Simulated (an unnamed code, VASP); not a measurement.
## GaSb in two plane-wave programs

One calculation is typed for both programs; each brings its own data sets. How far apart do they land? The cell is taken from a series of runs on this material, whose earlier steps may have relaxed, scaled, displaced or heated it; both programs get it as it stands.

Method: plane waves, with VASP 6.6.1 beside it; PBE, in the unnamed code.

## (1) The structure

Symmetry: F-43m, No. 216, cubic system. Conventional cell: a = 6.183 Å, b = 6.183 Å, c = 6.183 Å, α = 90.00°, β = 90.00°, γ = 90.00°. Nearest to Ga lie 4 Sb at 2.68 Å. Nearest to Sb lie 4 Ga at 2.68 Å. Farther neighbours are not listed.

Coordinates:

```cif
data_structure
_symmetry_space_group_name_H-M 'P 1'
_symmetry_Int_Tables_number 1
_cell_length_a 4.3718
_cell_length_b 4.3718
_cell_length_c 4.3718
_cell_angle_alpha 60.000
_cell_angle_beta 60.000
_cell_angle_gamma 60.000
_cell_volume 59.08
loop_
_atom_site_label
_atom_site_type_symbol
_atom_site_fract_x
_atom_site_fract_y
_atom_site_fract_z
_atom_site_occupancy
Ga1 Ga 0.00000 0.00000 0.00000 1
Sb2 Sb 0.25000 0.25000 0.25000 1
```

## (2) the unnamed code: zone-centre phonons, PBE

The unnamed code runs on its default PAW (the set named soft_2) files.

Second derivatives magnify differences that forces hide, and they need a tight electronic threshold.

input.yaml reads:

```yaml
crystal:
  lattice:
    - [0.0, 3.0913077023, 3.0913077023]
    - [3.0913077023, 0.0, 3.0913077023]
    - [3.0913077023, 3.0913077023, 0.0]
  atoms:
    - { symbol: Ga, position: [0.0, 0.0, 0.0] }
    - { symbol: Sb, position: [0.25, 0.25, 0.25] }
kpoints:
  mp_grid: { grid: [12, 12, 12] }
hamiltonian:
  xc: pbe
scf:
  occupations: { method: methfessel_paxton, width: 0.2 }
output:
  eigenvalues: true
phonons:
  method: dfpt
  qmesh: [4, 4, 4]
  temperatures: { t_max: 1000, t_step: 50 }
  qpath:
    path:
      - [[0.0, 0.0, 0.0], [-0.5, -0.5, 0.0], [-0.375, -0.375, 0.25]]
      - [[-0.375, 0.0, 0.375], [0.0, 0.0, 0.0], [0.0, 0.0, 0.5], [-0.5, -0.25, 0.25], [-0.5, -0.5, 0.0]]
    npoints: 10
```

Command:

```
dft run input.yaml --threads 4 --pin off --max-ram 8192MiB --backend cpu --events-out ev --progress --plain --runs-dir out
```

Numbers of over 12 decimals in the logs are rounded to 6 here.

The program printed:

```text
Warning: phonons: the dynamical matrix that this run interpolates holds no multipole term above the dipole-dipole one, and a site of this crystal is no centre of inversion, so its interpolated transverse optical and acoustic branches and sound speeds can stay off near Gamma, and the density of states and the thermodynamics with them. What a run solves at a wave vector of phonons.qpoints, Gamma apart, where the deck admits one, is free of this, and under fd what a larger phonons.supercell samples
Engine: dft, aarch64-unknown-linux-gnu
Pseudopotentials: kind: paw
Pseudopotential: Ga, paw, valence charge 13, recommended cutoff 420 eV (normal), Ga.paw
Pseudopotential: Sb, paw, valence charge 15, recommended cutoff 420 eV (normal), Sb.paw
Functional definition: PBE
  parameter kappa = 0.804
  parameter beta = 0.066725
  exchange = pbe_x(kappa = kappa, mu = beta*pi^2/3)
  correlation = pbe_c(beta = beta)
Crystal: 2 atoms, lattice volume = 59.082 Å³
Basis set: ecut = 420 eV, 1139 PW (Γ), exchange–correlation on 60×60×60 points (8 copies of the dense FFT grid, shifted against one another)
Bands: 18, of which v1, the nominal top of the filled ones, is band 14 counted from 1 (13 counted from 0)
Symmetry: 24 space group operations
k-points: 72 of 1728 (time reversal used)
Non-local potential: Ga, projectors of the file, l = 0: 2, l = 1: 2, l = 2: 3, l = 3: 1
Non-local potential: Sb, projectors of the file, l = 0: 2, l = 1: 2, l = 2: 2, l = 3: 2
PAW form: soft (Blöchl's): semilocal exchange-correlation on the pseudo side does not see the compensation charge
PAW one-centre angular grid: Ga, 590 points (default); XC on 64 Gauss nodes
PAW one-centre angular grid: Sb, 590 points (default); XC on 64 Gauss nodes
Initial density: superposition of atomic densities (neutral atoms: chi_scale 0, normalization atom), corrected by the library's trained network
Initial wavefunctions: pseudopotential atomic-orbital guess
Functional: x = pbe(κ = 0.804, μ = 0.219515), c = pbe(β = 0.066725)
SCF iter   1: F=—  HF=-10267.839257 eV  |F-HF|=—  |Δ(HF+E_count)|=         —  Δρ=1.36e-3  dr2=1.98e-3  ethr=1.77e-3  ⟨swp⟩=5.1  Hψ=6238  notcnv=0
preconditioner: auto → none  [insulator: Δε(μ)=0.336 eV  Ē_g=14.451 eV  σ=0.200 eV  W_gap=0.70  n_scr=14 (ndim 8)  ℏωp=20.5 eV  f_vac=0.100  D(μ)=0.04/eV (n_scr^D=0)  ε∞_Penn≈3.0]
SCF iter   2: F=—  HF=-10267.837854 eV  |F-HF|=—  |Δ(HF+E_count)|=   1.40e-3  S|Δr|=    0.00e0  Δρ=6.41e-4  dr2=2.82e-4  ethr=7.07e-6  ⟨swp⟩=2.0  Hψ=2529  notcnv=0
SCF iter   3: F=—  HF=-10267.837866 eV  |F-HF|=—  |Δ(HF+E_count)|=   1.18e-5  S|Δr|=    0.00e0  Δρ=2.82e-4  dr2=4.70e-5  ethr=1.01e-6  ⟨swp⟩=2.0  Hψ=1945  notcnv=0
SCF iter   4: F=—  HF=-10267.837885 eV  |F-HF|=—  |Δ(HF+E_count)|=   1.97e-5  S|Δr|=    0.00e0  Δρ=8.66e-5  dr2=3.27e-6  ethr=1.68e-7  ⟨swp⟩=2.0  Hψ=1945  notcnv=0
SCF iter   5: F=—  HF=-10267.837893 eV  |F-HF|=—  |Δ(HF+E_count)|=   7.39e-6  S|Δr|=    0.00e0  Δρ=4.20e-5  dr2=6.29e-7  ethr=1.17e-8  ⟨swp⟩=2.0  Hψ=2308  notcnv=0
SCF iter   6: F=—  HF=-10267.837894 eV  |F-HF|=—  |Δ(HF+E_count)|=   1.21e-6  S|Δr|=    0.00e0  Δρ=1.33e-5  dr2=4.73e-8  ethr=2.25e-9  ⟨swp⟩=2.0  Hψ=2305  notcnv=0
SCF iter   7: F=—  HF=-10267.837894 eV  |F-HF|=—  |Δ(HF+E_count)|=   4.40e-8  S|Δr|=    0.00e0  Δρ=7.46e-7  dr2=1.92e-10  ethr=1.69e-10  ⟨swp⟩=2.0  Hψ=1948  notcnv=0
SCF iter   8: F=—  HF=-10267.837894 eV  |F-HF|=—  |Δ(HF+E_count)|=  4.78e-10  S|Δr|=    0.00e0  Δρ=2.02e-7  dr2=1.16e-11  ethr=1.00e-12  ⟨swp⟩=2.0  Hψ=2308  notcnv=0
SCF iter   9: F=-10267.837894 eV  HF=-10267.837894 eV  |F-HF|=7.28e-12  |Δ(HF+E_count)|=  2.73e-11  S|Δr|=    0.00e0  Δρ=1.12e-7  dr2=3.75e-12  ethr=1.00e-12  ⟨swp⟩=6.1  Hψ=5798  notcnv=0
SCF 1 converged in 9 iterations: F = -10267.837894 eV  dr2 = 3.75e-12
  greatest PAW one-centre occupation: 0.995 electrons in one spin orbital (limit 2), on the Sb atom at site 1 (counted from 0), in its partial waves of l = 2
Initial density: read from a saved state, or passed on in memory by an earlier SCF of this step, an earlier step, the calling program or the single point that the run made first
iter 1 solved again at ethr=2.92e-7 eV; its pass at ethr=3.10e-3 eV (dr2=8.17e-5 eV) is discarded
SCF iter   1: F=—  HF=-10267.837893 eV  |F-HF|=—  |Δ(HF+E_count)|=         —  Δρ=1.44e-6  dr2=1.27e-9  ethr=2.92e-7  ⟨swp⟩=3.0  Hψ=9532  notcnv=0
eigensolver tolerance schedule: the retry pair's looser diagonalisation over-reported the residual by 64617.58 of it (diagonalisation noise at an unbounded share of the residual, at the tolerance the schedule requests for it); recorded, not acted on — ethr = c·dr2/N_el stays at c = 1.0e-1
preconditioner: auto → none  [insulator: Δε(μ)=0.344 eV  Ē_g=14.436 eV  σ=0.200 eV  W_gap=0.70  n_scr=14 (ndim 8)  ℏωp=20.5 eV  f_vac=0.089  D(μ)=0.04/eV (n_scr^D=0)  ε∞_Penn≈3.0]
[...]
SCF 3 converged in 4 iterations: F = -10267.838051 eV  dr2 = 5.78e-11
NSCF: frozen V_eff on 31 k-points
phonons: the run's symmetry doesn't show that the Born effective charges vanish, and it interpolates frequencies without the dipole-dipole term. In a polar insulator or semiconductor they then lack LO-TO splitting, and the branches near Gamma, sound speeds, density of states, thermodynamics and thermal conductivity can be off. Where the input admits it, phonons.dielectric: true or phonons.non_analytic_term supplies t [...]
NSCF: frozen V_eff on 72 k-points
NSCF: frozen V_eff on 163 k-points
DFPT response loops at q = (0, 0, 0) (fractional): preconditioner auto → Kerker (q_TF=auto, 2.409 Å⁻¹) (partly filled bands, converged f_vac=0.089); β = 1.00, the filter's whole step (`scf.mixing.beta` (0.50) is not read by the response loops under this deck's `scf.mixing.preconditioner`; to damp them name `kerker` or `kerker_dos`, under which they read `scf.mixing.beta`, and type it under 1.00, their step now; both keys bind the ground state too); Broyden in place of MSR1
NSCF: frozen V_eff on 1872 k-points
DFPT response loops at q = (0, 0, 0.25) (fractional): mixed as the last ones told, above
NSCF: frozen V_eff on 952 k-points
DFPT response loops at q = (0, 0, -0.5) (fractional): mixed as the last ones told, above
NSCF: frozen V_eff on 1020 k-points
DFPT response loops at q = (0, 0.25, 0.25) (fractional): mixed as the last ones told, above
NSCF: frozen V_eff on 3456 k-points
DFPT response loops at q = (0, 0.25, -0.5) (fractional): mixed as the last ones told, above
NSCF: frozen V_eff on 1872 k-points
DFPT response loops at q = (0, 0.25, -0.25) (fractional): mixed as the last ones told, above
NSCF: frozen V_eff on 560 k-points
DFPT response loops at q = (0, -0.5, -0.5) (fractional): mixed as the last ones told, above
NSCF: frozen V_eff on 1020 k-points
DFPT response loops at q = (0.25, -0.5, -0.25) (fractional): mixed as the last ones told, above
SCF converged after 9 iterations
Stability not checked: this state was not tested for a lower state beside it, because cold or Methfessel-Paxton smearing, or corrected tetrahedra, fill the levels in a way that the test cannot read (fill_not_monotonic; see scf.lower_state_search)
Free energy (F): -10267.837894 eV
Harris-Foulkes:  -10267.837894 eV  (|F-HF|=7.28e-12)
Internal energy: -10267.838331 eV  (E = F + TS)
E sigma→0 (E₀):  -10267.838003 eV
Entropy (-TS):   0.000437 eV (0.219 meV/atom)
Fermi energy:    7.345062 eV
Step filling:    the computed levels leave a gap of 0.0000 eV = 0.0 smearing widths at the electron count; against every level under it full and every level over it empty, smearing changes F+E_penalty+E_count by +0.157 meV and its σ→0 estimate by +0.048 meV
--- Per-component energies (eV) ---
  E_band       = -270.441264
  E_kinetic    = 322.351697
  E_local      = -3955.738597  (includes V_loc(G=0)·N_el)
  E_nonlocal   = 787.030275
  E_hartree    = 1818.101232
  E_xc         = -207.036369
  E_vxc        = -153.566619  (∫ρ·V_xc dr)
  E_paw        = -6564.691620  (= ΣΔE_a)
  E_vpaw       = -906.720217  (= ΣTr[D̂ρ^β])
  E_aug_tail   = -0.000119  (compensation charges beyond the density's cutoff)
  E_ewald      = -2467.854830
  E_smearing   = 0.000437  (= −TS)
  E_closure    = 0.000000  (closes the sum)
  Σ components = -10267.837894   (vs F -10267.837894, Δ=0.00e0)
--- Band table (eV; the first three rows and the last of 72) ---
  k-point 0: bands = [... 10 lower, -3.9586, 7.1174, 7.3041, 7.3041, 7.3041, 10.0999, 10.0999, 10.0999]
  k-point 1: bands = [... 10 lower, -3.8898, 5.9402, 7.1880, 7.1880, 8.0756, 10.2614, 10.2614, 10.3303]
  k-point 2: bands = [... 10 lower, -3.6877, 4.6023, 6.9234, 6.9234, 8.2232, 10.6203, 10.6203, 11.1745]
  k-point 71: bands = [... 10 lower, -1.5974, 0.7704, 4.1055, 4.3226, 10.8761, 11.6268, 11.6489, 12.0798]
--- Phonons (Γ-DFPT): 2 representative perturbations + reference (Σ response iterations 6) ---
  ASR residual: 4.920e-5 → 0.000e0 eV/Å²; symmetrization residual: 8.910e-6 eV/Å²
  ASR residual per site (eV/Å²): 4.92e-5 9.81e-6
  Γ frequencies (cm⁻¹): 0.00 0.00 0.00 212.07 212.07 212.07
--- Phonons (arbitrary-q DFPT): 8 irreducible q on the 4×4×4 mesh ---
  q = [0.0000, 0.0000, 0.0000] (star 1, of the zone-centre solve; hermiticity 2.43e-6, symmetrization 3.80e-12): -0.00 0.00 0.00 212.07 212.07 212.07
  q = [0.0000, 0.0000, 0.2500] (star 8, 2 solved perturbations on 936 of 1728 k-point pairs; hermiticity 5.14e-6, symmetrization 1.39e-12): 36.48 36.48 95.13 208.24 208.24 212.45
  q = [0.0000, 0.0000, -0.5000] (star 4, 2 solved perturbations on 476 of 1728 k-point pairs; hermiticity 7.61e-6, symmetrization 1.66e-12): 42.28 42.28 147.19 191.11 206.61 206.61
  q = [0.0000, 0.2500, 0.2500] (star 6, 4 solved perturbations in 1608 linear systems a pass and spin channel, the states on 510 of 1728 k-point pairs; hermiticity 3.86e-6, symmetrization 5.40e-13): 48.74 48.74 96.85 200.33 200.33 216.46
  q = [0.0000, 0.2500, -0.5000] (star 24, 4 solved perturbations in 5328 linear systems a pass and spin channel, the states on 1728 of 1728 k-point pairs; hermiticity 1.23e-5, symmetrization 1.21e-12): 52.46 72.19 128.36 185.61 199.01 205.84
  q = [0.0000, 0.2500, -0.2500] (star 12, 4 solved perturbations in 2892 linear systems a pass and spin channel, the states on 936 of 1728 k-point pairs; hermiticity 7.65e-6, symmetrization 3.26e-12): 51.47 72.10 116.10 184.69 201.68 209.24
  q = [0.0000, -0.5000, -0.5000] (star 3, 4 solved perturbations in 886 linear systems a pass and spin channel, the states on 280 of 1728 k-point pairs; hermiticity 6.56e-6, symmetrization 3.07e-13): 51.88 51.88 151.58 197.12 197.12 198.69
  q = [0.2500, -0.5000, -0.2500] (star 6, 4 solved perturbations in 1544 linear systems a pass and spin channel, the states on 510 of 1728 k-point pairs; hermiticity 5.76e-6, symmetrization 2.40e-12): 70.79 74.67 132.97 173.04 198.12 202.04
  sum rule: each row above includes the acoustic sum rule's correction from the zone centre's row sums; it moved no ω² by more than (0.44 cm⁻¹)²
  mesh force constants: q→R imaginary residual 1.96e-18; ASR residual 4.920e-5 → 0.000e0 eV/Å²; symmetrization residual 4.441e-15 eV/Å²
  interpolated dispersion: 62 rows × 6 modes
  density of states and harmonic sums: on the 20×20×20 q-mesh, interpolated from the force constants of a 4×4×4 supercell (no non-analytic term)
  largest difference from the sums on the solved wave vectors: F 1.23e-2 eV, S 1.63e-5 and C_V 4.01e-6 eV/K
  zero-point energy: 0.051562 eV/cell   skipped modes (ω ≤ 0): 3   left out of the sums: 6.25e-5 of the cell's modes: C_V's classical limit lies that fraction below 3 k_B per atom; for a crystal, a wire or a layer, F and S can be off by more, and a phonons.interpolated_qmesh denser along its periods is the remedy for the sampling
```

The job ended after 5.2 min (4 threads of Arm Neoverse V2, shared host; peak memory 4.1 GiB).

The column dr2 measures how far the density is from self-consistency, as an energy; F and HF (Harris–Foulkes) agree once it is small.

(Continued in part 2 of 2.)

[Lines on the potential files, build, host, timing and source positions are cut from VASP's logs without a mark.]

[Logs are printed without paths, hosts, clocks, repeated set-up lines and the standing remarks that a program may print on its own settings, such as how far it seeks lower states.]

[Hosts, paths, dates, database ids (printed as entryN), source tags and the programs' standing remarks are cut or masked in the printed files.]

[VASP runs that did not converge can be left out without a line of their own.]
